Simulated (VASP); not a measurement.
# ZrHg3 (Pm-3m) in VASP: further runs, part 2 of 2

VASP 6.6.1. The steps go on from the part before.

## Step 3: Electric field gradients, PBEsol (22.04 Å³/atom)

This run uses another cell than the first one, of 22.04 Å³/atom.

Input file INCAR:

```
PREC     = Accurate       # precision mode
ENCUT    = 520            # plane-wave cutoff, eV
EDIFF    = 1E-8           # SCF threshold, eV
ISMEAR   = -1             # smearing method
SIGMA    = 0.05           # smearing width, eV
LREAL    = False          # projectors in reciprocal space
LASPH    = True           # aspherical terms in the spheres
NELM     = 80             # most SCF steps
ALGO     = Normal         # electronic algorithm
ISIF     = 2              # what is computed and relaxed
LWAVE    = False          # write WAVECAR
LCHARG   = False          # write CHGCAR
GGA      = PS             # functional
LEFG     = True         
NBANDS   = 32             # bands
```

Input file KPOINTS:

```
Automatic mesh
0
Gamma
  8 8 8
```

Input file POSCAR:

```
ZrHg3
1.0
    4.4508138924      0.0000000000      0.0000000000
    0.0000000000      4.4508138924      0.0000000000
    0.0000000000      0.0000000000      4.4508138924
Zr Hg
1 3
Direct
    0.0000000000      0.0000000000      0.0000000000
    0.0000000000      0.5000000000      0.5000000000
    0.5000000000      0.0000000000      0.5000000000
    0.5000000000      0.5000000000      0.0000000000
```

Potentials or basis: VASP PAW PBE potentials, release 64 (Zr_sv, Hg).

The run is started by

```bash
$ cat potpaw_PBE.64/Zr_sv/POTCAR potpaw_PBE.64/Hg/POTCAR > POTCAR
$ mpirun -np 1 vasp_std > vasp.out
```

OUTCAR:

```text
PREC = Accurate
   ENCUT = 520
   EDIFF = 1E-8
   ISMEAR = -1
   LREAL = False
   LASPH = True
   NELM = 80
   ISIF = 2
   GGA = PS

 ion  position               nearest neighbor table
   1  0.000  0.000  0.000-   2 3.15   3 3.15   4 3.15   2 3.15   3 3.15   2 3.15   4 3.15   2 3.15
                             3 3.15   4 3.15   3 3.15   4 3.15
   2  0.000  0.500  0.500-   1 3.15   3 3.15   4 3.15   1 3.15   4 3.15   1 3.15   3 3.15   1 3.15
                             3 3.15   4 3.15   4 3.15   3 3.15
   3  0.500  0.000  0.500-   1 3.15   2 3.15   4 3.15   1 3.15   4 3.15   2 3.15   4 3.15   4 3.15
                             1 3.15   2 3.15   1 3.15   2 3.15
   4  0.500  0.500  0.000-   1 3.15   2 3.15   3 3.15   2 3.15   3 3.15   1 3.15   3 3.15   3 3.15
                             1 3.15   2 3.15   2 3.15   1 3.15

  LATTYP: Found a simple cubic cell.
 ALAT       =     4.4508138924

  Lattice vectors:

 A1 = (   4.4508138924,   0.0000000000,   0.0000000000)
 A2 = (   0.0000000000,   4.4508138924,   0.0000000000)
 A3 = (   0.0000000000,   0.0000000000,   4.4508138924)

Analysis of symmetry for initial positions (statically):
=====================================================================
 Subroutine PRICEL returns:
 Original cell was already a primitive cell.

 Routine SETGRP: Setting up the symmetry group for a
 simple cubic supercell.

 Subroutine GETGRP returns: Found 48 space group operations
 (whereof 48 operations were pure point group operations)
 out of a pool of 48 trial point group operations.

The static configuration has the point symmetry O_h .

Analysis of symmetry for dynamics (positions and initial velocities):
=====================================================================
[... 1015 lines left out ...]
  --------------------------------------------------------------------------------------
  -------------------------------------------------------------------------------------
  Total       -2.6981943     -2.6981943     -2.6981943     -0.0000000     -0.0000000      0.0000000
  in kB      -49.0304064    -49.0304064    -49.0304064     -0.0000000     -0.0000000      0.0000000
  external PRESSURE =     -49.0304064 kB  Pullay stress =       0.0000000 kB

 VOLUME and BASIS-vectors are now :
 -----------------------------------------------------------------------------
  energy-cutoff  :      520.00
  volume of cell :       88.17
      direct lattice vectors                 reciprocal lattice vectors
     4.450813892  0.000000000  0.000000000     0.224678008  0.000000000  0.000000000
     0.000000000  4.450813892  0.000000000     0.000000000  0.224678008  0.000000000
     0.000000000  0.000000000  4.450813892     0.000000000  0.000000000  0.224678008

 POSITION                                       TOTAL-FORCE (eV/Angst)
 -----------------------------------------------------------------------------------
      0.00000      0.00000      0.00000         0.000000      0.000000      0.000000
      0.00000      2.22541      2.22541         0.000000      0.000000      0.000000
      2.22541      0.00000      2.22541         0.000000      0.000000      0.000000
      2.22541      2.22541      0.00000         0.000000      0.000000      0.000000
 -----------------------------------------------------------------------------------
    total drift:                                0.000000      0.000000      0.000000

  FREE ENERGIE OF THE ION-ELECTRON SYSTEM (eV)
  ---------------------------------------------------
  free  energy   TOTEN  =       -11.4834300955 eV

  energy  without entropy=      -11.4497008957  energy(sigma->0) =      -11.46656550

 Electric field gradients (V/A^2)
---------------------------------------------------------------------
 ion       V_xx      V_yy      V_zz      V_xy      V_xz      V_yz
---------------------------------------------------------------------
   1       0.000     0.000     0.000    -0.000     0.000    -0.000
   2     206.251  -103.126  -103.126    -0.000     0.000    -0.000
   3    -103.126   206.251  -103.126     0.000     0.000     0.000
   4    -103.126  -103.126   206.251     0.000     0.000     0.000
---------------------------------------------------------------------

 Electric field gradients after diagonalization (V/A^2)
 (convention: |V_zz| > |V_xx| > |V_yy|)
----------------------------------------------------------------------
 ion       V_xx      V_yy      V_zz     asymmetry (V_yy - V_xx)/ V_zz
----------------------------------------------------------------------
   1       0.000     0.000     0.000      -0.395
   2    -103.126  -103.126   206.251       0.000
   3    -103.126  -103.126   206.251       0.000
   4    -103.126  -103.126   206.251       0.000
----------------------------------------------------------------------

           NMR quadrupolar parameters

 Cq : quadrupolar parameter    Cq=e*Q*V_zz/h
 eta: asymmetry parameters     (V_yy - V_xx)/ V_zz
 Q  : nuclear electric quadrupole moment in mb (millibarn)
----------------------------------------------------------------------
 ion       Cq(MHz)       eta       Q (mb)
----------------------------------------------------------------------
   1       0.000      -0.395       1.000
   2       0.499       0.000       1.000
   3       0.499       0.000       1.000
   4       0.499       0.000       1.000
----------------------------------------------------------------------
```

stdout:

```text
POSCAR found type information on POSCAR ZrHg
 POSCAR found :  2 types and       4 ions
 scaLAPACK will be used
 -----------------------------------------------------------------------------
|                                                                             |
|                                                                             |
|     You enforced a specific xc type in the INCAR file but a different       |
|     I HOPE YOU KNOW WHAT YOU ARE DOING!                                     |
|                                                                             |
 -----------------------------------------------------------------------------

 LDA part: xc-table for (Slater+PW92), standard interpolation
 POSCAR, INCAR and KPOINTS ok, starting setup
 FFT: planning ... GRIDC
 FFT: planning ... GRID_SOFT
 FFT: planning ... GRID
 WAVECAR not read
 entering main loop
ion   1

ion   2

ion   3

ion   4
```

It took 45 s on 1 thread of Intel Xeon 6975P-C (Granite Rapids), shared host; peak memory 0.25 GiB.

What came out:

```yaml
Free_energy: -11.4834 eV
Pressure: -4.9 GPa
Band_gap_on_the_k_mesh: zero (bands 24 and 25 overlap by 1.92 eV)
Largest_electric_field_gradient_by_atom: Zr +0.0; Hg +206.3 V/Å²
```

Electric field gradients, principal values (V/Å²):
```csv
atom,least,middle,greatest (by size)
1 Zr,0.000,0.000,0.000
2 Hg,-103.126,-103.126,206.251
3 Hg,-103.126,-103.126,206.251
4 Hg,-103.126,-103.126,206.251
```

Caveat: the cell stands under tension; without QUAD_EFG the Cq values of the log hold for a quadrupole moment of 1 mb, not for the nuclei; the PAW data sets were made with another functional, which shifts forces and pressure a little; spin-orbit coupling is left out, which moves the levels of the heavy elements.
